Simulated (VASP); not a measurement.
# A single sheet of Bi2Te2PbS2: what the settings do to the level below the vacuum, part 5 of 5

How far does the level below the vacuum of a single sheet of Bi2Te2PbS2 depend on the numerical settings, and how far on the functional?

VASP 6.6.1, plane waves and PAW; the level of theory is named at each step.

So far, highest filled level below the vacuum (eV): step 2 (the base run, PBEsol) 5.60; step 12 (a lower cutoff, ENCUT 280, PBEsol) 5.60; step 13 (another smearing width, SIGMA 0.02, PBEsol) 5.60; step 14 (another smearing width, SIGMA 0.4, PBEsol) 5.60; step 15 (another level, functional LDA, disp none) 5.76.

**17. Another level, functional RPBE, disp none**

This step: RPBE; plane waves and PAW (Te, Bi, S, Pb) (VASP 6.6.1).

INCAR reads:

```
SYSTEM = Bi2Te2PbS2
PREC = Normal
ENCUT = 350
EDIFF = 1E-06
NELM = 120
ISMEAR = 0
SIGMA = 0.05
LREAL = .FALSE.
ALGO = Normal
GGA = RP
NBANDS = 26
LORBIT = 11
LWAVE = .FALSE.
LCHARG = .FALSE.
KPAR = 4
IDIPOL = 3
LDIPOL = .TRUE.
DIPOL = 0.5 0.5 0.5
LVHAR = .TRUE.
LVACPOTAV = .TRUE.
```

POSCAR reads:

```
Bi2Te2PbS2
1.0
    4.2701000000      0.0000000000      0.0000000000
   -2.1350500000      3.6980150770      0.0000000000
    0.0000000000      0.0000000000     25.4540012116
Te Bi S Pb
2 2 2 1
Direct
    0.6666666670      0.3333333330      0.7053508430
    0.6666666670      0.3333333330      0.2946491570
    0.0000000000      0.0000000000      0.6353922640
    0.3333333330      0.6666666670      0.3646077360
    0.3333333330      0.6666666670      0.5666720770
    0.0000000000      0.0000000000      0.4333279230
    0.6666666670      0.3333333330      0.5000000000
```

KPOINTS reads:

```
Automatic mesh
0
Gamma
9 9 1
0 0 0
```

Potentials, in the order of the species: Te, Bi, S and Pb (PBE family, release 64).

Started as:

```sh
mpirun -np 4 vasp_std
```

What it wrote:

```text
[... set-up lines as in an earlier step ...]
 entering main loop
       N       E                     dE             d eps       ncg     rms          rms(c)
DAV:   1     0.217924024323E+03    0.21792E+03   -0.10457E+04   624   0.803E+02
DAV:   2     0.294732897717E+01   -0.21498E+03   -0.21042E+03   936   0.161E+02
DAV:   3    -0.259329317658E+02   -0.28880E+02   -0.28593E+02   760   0.649E+01
DAV:   4    -0.273192119121E+02   -0.13863E+01   -0.13825E+01   972   0.159E+01
[...]
DAV:  22    -0.261074471847E+02   -0.24853E-05   -0.37659E-08   406   0.632E-04    0.109E-03
DAV:  23    -0.261074488926E+02   -0.17079E-05   -0.40553E-08   416   0.560E-04    0.409E-04
DAV:  24    -0.261074494999E+02   -0.60723E-06   -0.26108E-08   386   0.475E-04
 [... a notice as in an earlier step ...]

   1 F= -.26107449E+02 E0= -.26107449E+02  d E =-.822487E-14
```

Wall time 17 s (4 MPI ranks of AMD EPYC 7R43, shared host); peak memory 0.96 GiB; 67 s of CPU time.

From OUTCAR (step 17):

```text
  Total        2.5678390      2.5678390      2.5449383      0.0000000     -0.0000000      0.0000000
  in kB       10.2356538     10.2356538     10.1443693      0.0000000     -0.0000000      0.0000000
  external PRESSURE =      10.2052257 kB  Pullay stress =       0.0000000 kB

 POSITION                                       TOTAL-FORCE (eV/Angst)
 -----------------------------------------------------------------------------------
      2.13505      1.23267     17.95400         0.000000      0.000000      0.242143
      2.13505      1.23267      7.50000        -0.000000     -0.000000     -0.242143
      0.00000      0.00000     16.17328        -0.000000     -0.000000      0.004178
     -0.00000      2.46534      9.28073         0.000000      0.000000     -0.004178
     -0.00000      2.46534     14.42407         0.000000     -0.000000      0.000457
      0.00000      0.00000     11.02993        -0.000000     -0.000000     -0.000457
      2.13505      1.23267     12.72700         0.000000     -0.000000      0.000000
 -----------------------------------------------------------------------------------
    total drift:                               -0.000002      0.000001     -0.000080

  FREE ENERGIE OF THE ION-ELECTRON SYSTEM (eV)
  ---------------------------------------------------
  free  energy   TOTEN  =       -26.1074494999 eV

  energy  without entropy=      -26.1074494999  energy(sigma->0) =      -26.10744950

[... 2 parts as in an earlier step ...]

[... 1 further part left out ...]
[key lines of the parts left out:]
E-fermi :   0.0175
```

Against the base run its depth below the vacuum changes by -0.12 eV.

**18. Another level, functional optB88-vdW, disp nonlocal**

This step: optB88-vdW; plane waves and PAW (Te, Bi, S, Pb) (VASP 6.6.1).

INCAR: that of step 17 with these lines changed.

```diff
@@ -9,3 +9,8 @@
 ALGO = Normal
-GGA = RP
+GGA = BO
+AGGAC = 0
+LUSE_VDW = .TRUE.
+PARAM1 = 0.1833333333
+PARAM2 = 0.22
+LASPH = .TRUE.
 NBANDS = 26
```

POSCAR is that of step 17.

KPOINTS is that of step 17.

Started as:

```sh
mpirun -np 4 vasp_std
```

What it wrote:

```text
[banner, memory and clock lines left out]
running    4 mpi-ranks, on    1 nodes
[...]
|                                                                             |
|               ----> ADVICE to this user running VASP <----                  |
|                                                                             |
|     You have switched on vdW-DFT.                                           |
|     This routine was written and supplied by Jiri Klimes. We recommend      |
|     that you carefully read and cite the following publications:            |
|       J. Klimes, D.R. Bowler, A. Michelides                                 |
|          J. Phys.: Cond Matt. 22 022201 (2010)                              |
|       J. Klimes, D.R. Bowler, A. Michelides                                 |
|          Phys. Rev. B. 83, 195131 (2011)                                    |
|     and references therein.                                                 |
|                                                                             |

 [... a notice as in an earlier step ...]

 LDA part: xc-table for (Slater+PW92), standard interpolation
 POSCAR, INCAR and KPOINTS ok, starting setup
[...]
entering main loop
       N       E                     dE             d eps       ncg     rms          rms(c)
DAV:   1     0.230338278471E+03    0.23034E+03   -0.10427E+04   624   0.803E+02
DAV:   2     0.160475324096E+02   -0.21429E+03   -0.20915E+03   934   0.160E+02
DAV:   3    -0.132746553407E+02   -0.29322E+02   -0.29031E+02   760   0.655E+01
DAV:   4    -0.146553193094E+02   -0.13807E+01   -0.13761E+01   956   0.159E+01
[...]
DAV:  27    -0.132970796090E+02    0.15956E-05   -0.23520E-06   530   0.848E-03    0.104E-04
DAV:  28    -0.132970752873E+02    0.43217E-05   -0.21482E-06   516   0.816E-03    0.108E-04
DAV:  29    -0.132970745382E+02    0.74905E-06   -0.72351E-07   488   0.465E-03
 [... a notice as in an earlier step ...]

   1 F= -.13297075E+02 E0= -.13297075E+02  d E =-.114236E-14
```

Elapsed: 1.8 min, on 4 MPI ranks; peak memory 2 GiB; 7.1 min of CPU time.

OUTCAR, selected parts (step 18):

```text
  Total        0.4186873      0.4186873      1.0018765      0.0000000      0.0000000      0.0000000
  in kB        1.6689281      1.6689281      3.9935763      0.0000000      0.0000000      0.0000000
  external PRESSURE =       2.4438109 kB  Pullay stress =       0.0000000 kB

 POSITION                                       TOTAL-FORCE (eV/Angst)
 -----------------------------------------------------------------------------------
      2.13505      1.23267     17.95400        -0.000000      0.000000      0.161090
      2.13505      1.23267      7.50000         0.000000     -0.000000     -0.161090
      0.00000      0.00000     16.17328        -0.000000     -0.000000     -0.079198
     -0.00000      2.46534      9.28073         0.000000      0.000000      0.079198
     -0.00000      2.46534     14.42407        -0.000000      0.000000     -0.037617
      0.00000      0.00000     11.02993         0.000000     -0.000000      0.037617
      2.13505      1.23267     12.72700        -0.000000      0.000000      0.000000
 -----------------------------------------------------------------------------------
    total drift:                                0.000032     -0.000037     -0.000047

  FREE ENERGIE OF THE ION-ELECTRON SYSTEM (eV)
  ---------------------------------------------------
  free  energy   TOTEN  =       -13.2970745382 eV

  energy  without entropy=      -13.2970745382  energy(sigma->0) =      -13.29707454

[... 2 parts as in an earlier step ...]

[... 1 further part left out ...]
[key lines of the parts left out:]
E-fermi :  -0.2410
```

Against the base run its depth below the vacuum changes by +0.19 eV.

**19. Another level, functional r2SCAN, disp none**

This step: r2SCAN; plane waves and PAW (Te, Bi, S, Pb) (VASP 6.6.1).

INCAR: that of step 18 with these lines changed.

```diff
@@ -9,7 +9,3 @@
 ALGO = Normal
-GGA = BO
-AGGAC = 0
-LUSE_VDW = .TRUE.
-PARAM1 = 0.1833333333
-PARAM2 = 0.22
+METAGGA = R2SCAN
 LASPH = .TRUE.
```

POSCAR is that of step 18.

KPOINTS is that of step 18.

Started as:

```sh
mpirun -np 4 vasp_std
```

What it wrote:

```text
[banner, memory and clock lines left out]
running    4 mpi-ranks, on    1 nodes
[...]
[... a notice as in an earlier step ...]

 LDA part: xc-table for (None), standard interpolation
 POSCAR, INCAR and KPOINTS ok, starting setup
[...]
entering main loop
       N       E                     dE             d eps       ncg     rms          rms(c)
DAV:   1     0.694227082033E+00    0.69423E+00   -0.10693E+04   624   0.817E+02
DAV:   2    -0.219062255903E+03   -0.21976E+03   -0.21514E+03   920   0.165E+02
DAV:   3    -0.248342448106E+03   -0.29280E+02   -0.28987E+02   768   0.663E+01
DAV:   4    -0.249704793139E+03   -0.13623E+01   -0.13585E+01   972   0.160E+01
[...]
DAV:  21    -0.243130339913E+03   -0.23641E-05   -0.15262E-07   464   0.282E-03    0.374E-04
DAV:  22    -0.243130341885E+03   -0.19719E-05   -0.32828E-07   478   0.427E-03    0.181E-04
DAV:  23    -0.243130341942E+03   -0.57369E-07   -0.29005E-08   364   0.120E-03
 [... a notice as in an earlier step ...]

   1 F= -.24313034E+03 E0= -.24313034E+03  d E =-.706798E-13
```

It took 59 s on 4 MPI ranks; peak memory 1 GiB.

From OUTCAR (step 19):

```text
  Total       -0.6145025     -0.6145025     -0.3844349     -0.0000000      0.0000000     -0.0000000
  in kB       -2.4494662     -2.4494662     -1.5323945     -0.0000000      0.0000000     -0.0000000
  external PRESSURE =      -2.1437756 kB  Pullay stress =       0.0000000 kB

 POSITION                                       TOTAL-FORCE (eV/Angst)
 -----------------------------------------------------------------------------------
      2.13505      1.23267     17.95400        -0.000000     -0.000000     -0.083675
      2.13505      1.23267      7.50000         0.000000     -0.000000      0.083675
      0.00000      0.00000     16.17328         0.000000     -0.000000      0.096396
     -0.00000      2.46534      9.28073        -0.000000      0.000000     -0.096396
     -0.00000      2.46534     14.42407        -0.000000     -0.000000     -0.047049
      0.00000      0.00000     11.02993         0.000000     -0.000000      0.047049
      2.13505      1.23267     12.72700         0.000000     -0.000000      0.000000
 -----------------------------------------------------------------------------------
    total drift:                               -0.000005     -0.000003     -0.000068

  FREE ENERGIE OF THE ION-ELECTRON SYSTEM (eV)
  ---------------------------------------------------
  free  energy   TOTEN  =      -243.1303419420 eV

  energy  without entropy=     -243.1303419420  energy(sigma->0) =     -243.13034194

[... 2 parts as in an earlier step ...]

[... 1 further part left out ...]
[key lines of the parts left out:]
E-fermi :  -0.2774
```

Against the base run its depth below the vacuum changes by +0.18 eV.

**20. The series together**

Times are for 4 MPI ranks of AMD EPYC 7R43, shared host. The series side by side:

```csv
no.,functional,highest filled level below the vacuum (eV),time,memory (GiB)
1,LDA,5.764,14 s,0.86
2,PBE,5.558,17 s,0.95
3,RPBE,5.480,17 s,0.96
4,optB88-vdW,5.790,1.8 min,2.0
5,r2SCAN,5.782,59 s,1
```

**21. With spin orbit coupling**

This step: PBEsol, spin-orbit coupling; plane waves and PAW (Te, Bi, S, Pb) (VASP 6.6.1).

For heavy elements spin-orbit coupling shifts the highest filled levels.

INCAR: that of step 19 with these lines changed.

```diff
@@ -9,5 +9,9 @@
 ALGO = Normal
-METAGGA = R2SCAN
+GGA = PS
+LNONCOLLINEAR = .TRUE.
+MAGMOM = 0 0 0 0 0 0 0 0 0 0 0 0 0 0 0 0 0 0 0 0 0
+NBANDS = 52
+GGA_COMPAT = .FALSE.
 LASPH = .TRUE.
-NBANDS = 26
+LSORBIT = .TRUE.
 LORBIT = 11
```

POSCAR is that of step 19.

KPOINTS is that of step 19.

Started as:

```sh
mpirun -np 4 vasp_ncl
```

What it wrote:

```text
[... set-up lines as in an earlier step ...]
 entering main loop
       N       E                     dE             d eps       ncg     rms          rms(c)
DAV:   1     0.215143679875E+03    0.21514E+03   -0.10133E+04  1256   0.800E+02
DAV:   2     0.706108023916E+00   -0.21444E+03   -0.20716E+03  1796   0.165E+02
DAV:   3    -0.308971281550E+02   -0.31603E+02   -0.31031E+02  1480   0.684E+01
DAV:   4    -0.329135555068E+02   -0.20164E+01   -0.20044E+01  1884   0.188E+01
[...]
DAV:  23    -0.320190951681E+02   -0.25344E-05   -0.19513E-08   724   0.563E-04    0.453E-04
DAV:  24    -0.320191009695E+02   -0.58014E-05   -0.97927E-08   940   0.834E-04    0.516E-04
DAV:  25    -0.320191016134E+02   -0.64391E-06   -0.14698E-08   780   0.397E-04
 [... a notice as in an earlier step ...]

   1 F= -.32019102E+02 E0= -.32019102E+02  d E =-.844767E-12  mag=     0.0000    -0.0000     0.0000
```

Wall time 80 s (4 MPI ranks); peak memory 2.3 GiB.

From OUTCAR (step 21):

```text
  Total       -2.3595791     -2.3595791     -1.5866754      0.0000000      0.0000000     -0.0000000
  in kB       -9.4055098     -9.4055098     -6.3246413      0.0000000      0.0000000     -0.0000000
  external PRESSURE =      -8.3785536 kB  Pullay stress =       0.0000000 kB

 POSITION                                       TOTAL-FORCE (eV/Angst)
 -----------------------------------------------------------------------------------
      2.13505      1.23267     17.95400        -0.000000     -0.000000     -0.079826
      2.13505      1.23267      7.50000        -0.000000      0.000000      0.079826
      0.00000      0.00000     16.17328        -0.000000      0.000000     -0.087457
     -0.00000      2.46534      9.28073         0.000000      0.000000      0.087457
     -0.00000      2.46534     14.42407        -0.000000     -0.000000     -0.038736
      0.00000      0.00000     11.02993         0.000000      0.000000      0.038736
      2.13505      1.23267     12.72700        -0.000000      0.000000     -0.000000
 -----------------------------------------------------------------------------------
    total drift:                                0.000000     -0.000000     -0.000076

  FREE ENERGIE OF THE ION-ELECTRON SYSTEM (eV)
  ---------------------------------------------------
  free  energy   TOTEN  =       -32.0191016134 eV

  energy  without entropy=      -32.0191016134  energy(sigma->0) =      -32.01910161

 magnetization (x)
# of ion       s       p       d       tot
------------------------------------------
    1       -0.000   0.000   0.000  -0.000
    2       -0.000   0.000   0.000  -0.000
    3        0.000   0.000   0.000   0.000
    4        0.000   0.000   0.000   0.000
    5        0.000  -0.000   0.000  -0.000
    6        0.000   0.000   0.000   0.000
    7       -0.000   0.000  -0.000  -0.000
--------------------------------------------------
tot         -0.000   0.000   0.000   0.000

 magnetization (y)
# of ion       s       p       d       tot
------------------------------------------
    1        0.000   0.000   0.000   0.000
    2        0.000   0.000   0.000   0.000
    3       -0.000   0.000   0.000  -0.000
    4       -0.000   0.000   0.000   0.000
    5       -0.000   0.000   0.000   0.000
    6        0.000   0.000   0.000   0.000
    7        0.000   0.000   0.000   0.000
--------------------------------------------------
tot         -0.000   0.000   0.000   0.000

 magnetization (z)
# of ion       s       p       d       tot
------------------------------------------
    1       -0.000   0.000   0.000  -0.000
    2       -0.000   0.000   0.000  -0.000
    3       -0.000   0.000   0.000   0.000
    4       -0.000   0.000   0.000   0.000
    5        0.000   0.000   0.000   0.000
    6        0.000   0.000   0.000   0.000
    7       -0.000   0.000   0.000  -0.000
--------------------------------------------------
tot         -0.000   0.000   0.000   0.000

[... 1 part as in an earlier step ...]

[... 2 further parts left out ...]
[key lines of the parts left out:]
E-fermi :  -0.1256
```

LASPH is switched on together with spin-orbit coupling, so the change from the scalar run holds both. VASP adds spin-orbit coupling inside the spheres on scalar-relativistic partial waves, which describe the 6p1/2 states imperfectly, so such gaps can be off by a tenth of an eV or more.

This step gave:

- electronic cycles: 25
- free energy (TOTEN): -32.02 eV
- Fermi energy: -0.1256 eV
- vacuum levels: 5.128, 5.128 eV
- ionisation potentials of the upper and lower face: 5.489, 5.489 eV
- electron affinities of the upper and lower face: 4.989, 4.989 eV
- highest filled level below the vacuum: 5.489 eV
- gap on the k-mesh: 0.5001 eV
- least direct gap on the k-mesh: 0.5087 eV

Against the base run its depth below the vacuum changes by -0.11 eV.

**22. Cost and result by level**

Times are for 4 MPI ranks of AMD EPYC 7R43, shared host. The series side by side:

```csv
no.,run,electronic cycles,bands,free energy (TOTEN) (eV),eigenvalues first band,highest filled level below the vacuum (eV),time,memory (GiB)
1,base run,24,26,-30.78,8,5.599,17 s,0.94
2,series over the cutoff,23,26,-30.75,8,5.580,7.8 s,0.59
3,series over the cutoff,23,26,-30.77,8,5.597,12 s,0.77
4,series over the smearing,24,26,-30.78,8,5.599,17 s,0.95
5,series over the smearing,24,26,-30.78,8,5.598,17 s,0.95
6,with spin orbit coupling,25,52,-32.02,27,5.489,80 s,2.3
```

**23. All runs together**

This step: slab, study of settings, base PBEsol; plane waves and PAW (VASP 6.6.1).

Derived from the runs above.

This step gave:

| Quantity | Value |
| --- | --- |
| highest filled level below the vacuum | 5.599 eV |

Energies of other functionals are not comparable and are left out. All runs:

```csv
change from the base run,level below the vacuum (eV),shift (eV),energy change (meV/atom),core seconds
base,5.598,0,0,68
mesh 3 x 3,5.586,-0.012,21.2,20.8
mesh 6 x 6,5.602,0.003,-0.3,49.6
mesh 12 x 12,5.524,-0.075,0,96
vacuum 5 A,-,-,-2.2,32.8
vacuum 8 A,-,-,0,36.8
vacuum 24 A,5.599,0,0,88
cutoff 210 eV,5.58,-0.018,4.3,31.2
cutoff 280 eV,5.597,-0.001,1,48.8
smearing 0.02 eV,5.598,0,0,66.4
smearing 0.4 eV,5.598,-0.001,0.4,67.2
LDA,5.764,0.165,-,57.6
PBE,5.558,-0.04,-,68.8
RPBE,5.48,-0.119,-,69.6
optB88-vdW,5.79,0.191,-,428
r2SCAN,5.782,0.183,-,236
spin-orbit coupling,5.489,-0.109,-,320
```

**24. Results**

```
highest filled level below the vacuum : 5.60 eV
```

**Reading.** The base run puts the highest filled level 5.60 eV below the vacuum at the upper face. Among the meshes tried the largest shift is -0.07 eV (mesh 12 x 12, at 1.4 times the cost). The vacuum widths shift it by about 0.01 eV or less. Among the lower cutoffs the largest shift is -0.02 eV (cutoff 210 eV, at 0.46 times the cost). The smearing widths shift it by about 0.01 eV or less. With vacuum 5 A and vacuum 8 A the program printed no vacuum level, so no level is given there, and the line on vacuum widths holds for the others alone. The densest mesh still moves the level by -0.07 eV, so the base mesh is converged no better than that. The functionals span 0.31 eV, from RPBE to optB88-vdW. The program warns that it found no field-free region at its default tolerance, also in runs whose level could not be checked against a flat part of the potential; that adds doubt to those levels. The thickness of the slab was not varied, and the small cell can't reconstruct. The run with spin-orbit coupling also switches on LASPH, which the base run lacks. Costs come from a shared host, and the base run also writes a finer density of states, so small ratios mean little. All runs hold the atoms as cut and share one family of PAW data sets, so relaxation and each functional's own lattice are left out. LASPH is on in the runs with optB88-vdW and r2SCAN and off in those with LDA, PBE, PBEsol and RPBE, so these rows differ in more than the functional.

[Lines on the potential files, build, host, timing and source positions are cut from VASP's logs without a mark.]

[Logs are printed without paths, hosts, clocks, repeated set-up lines and the standing remarks that a program may print on its own settings, such as how far it seeks lower states.]

[Hosts, paths, dates, database ids (printed as entryN), source tags and the programs' standing remarks are cut or masked in the printed files.]

[In band tables of VASP the shares of atoms and orbitals are scaled to a sum of 1 inside the atoms' spheres.]

[Runs that stopped without an error message from VASP are left out.]
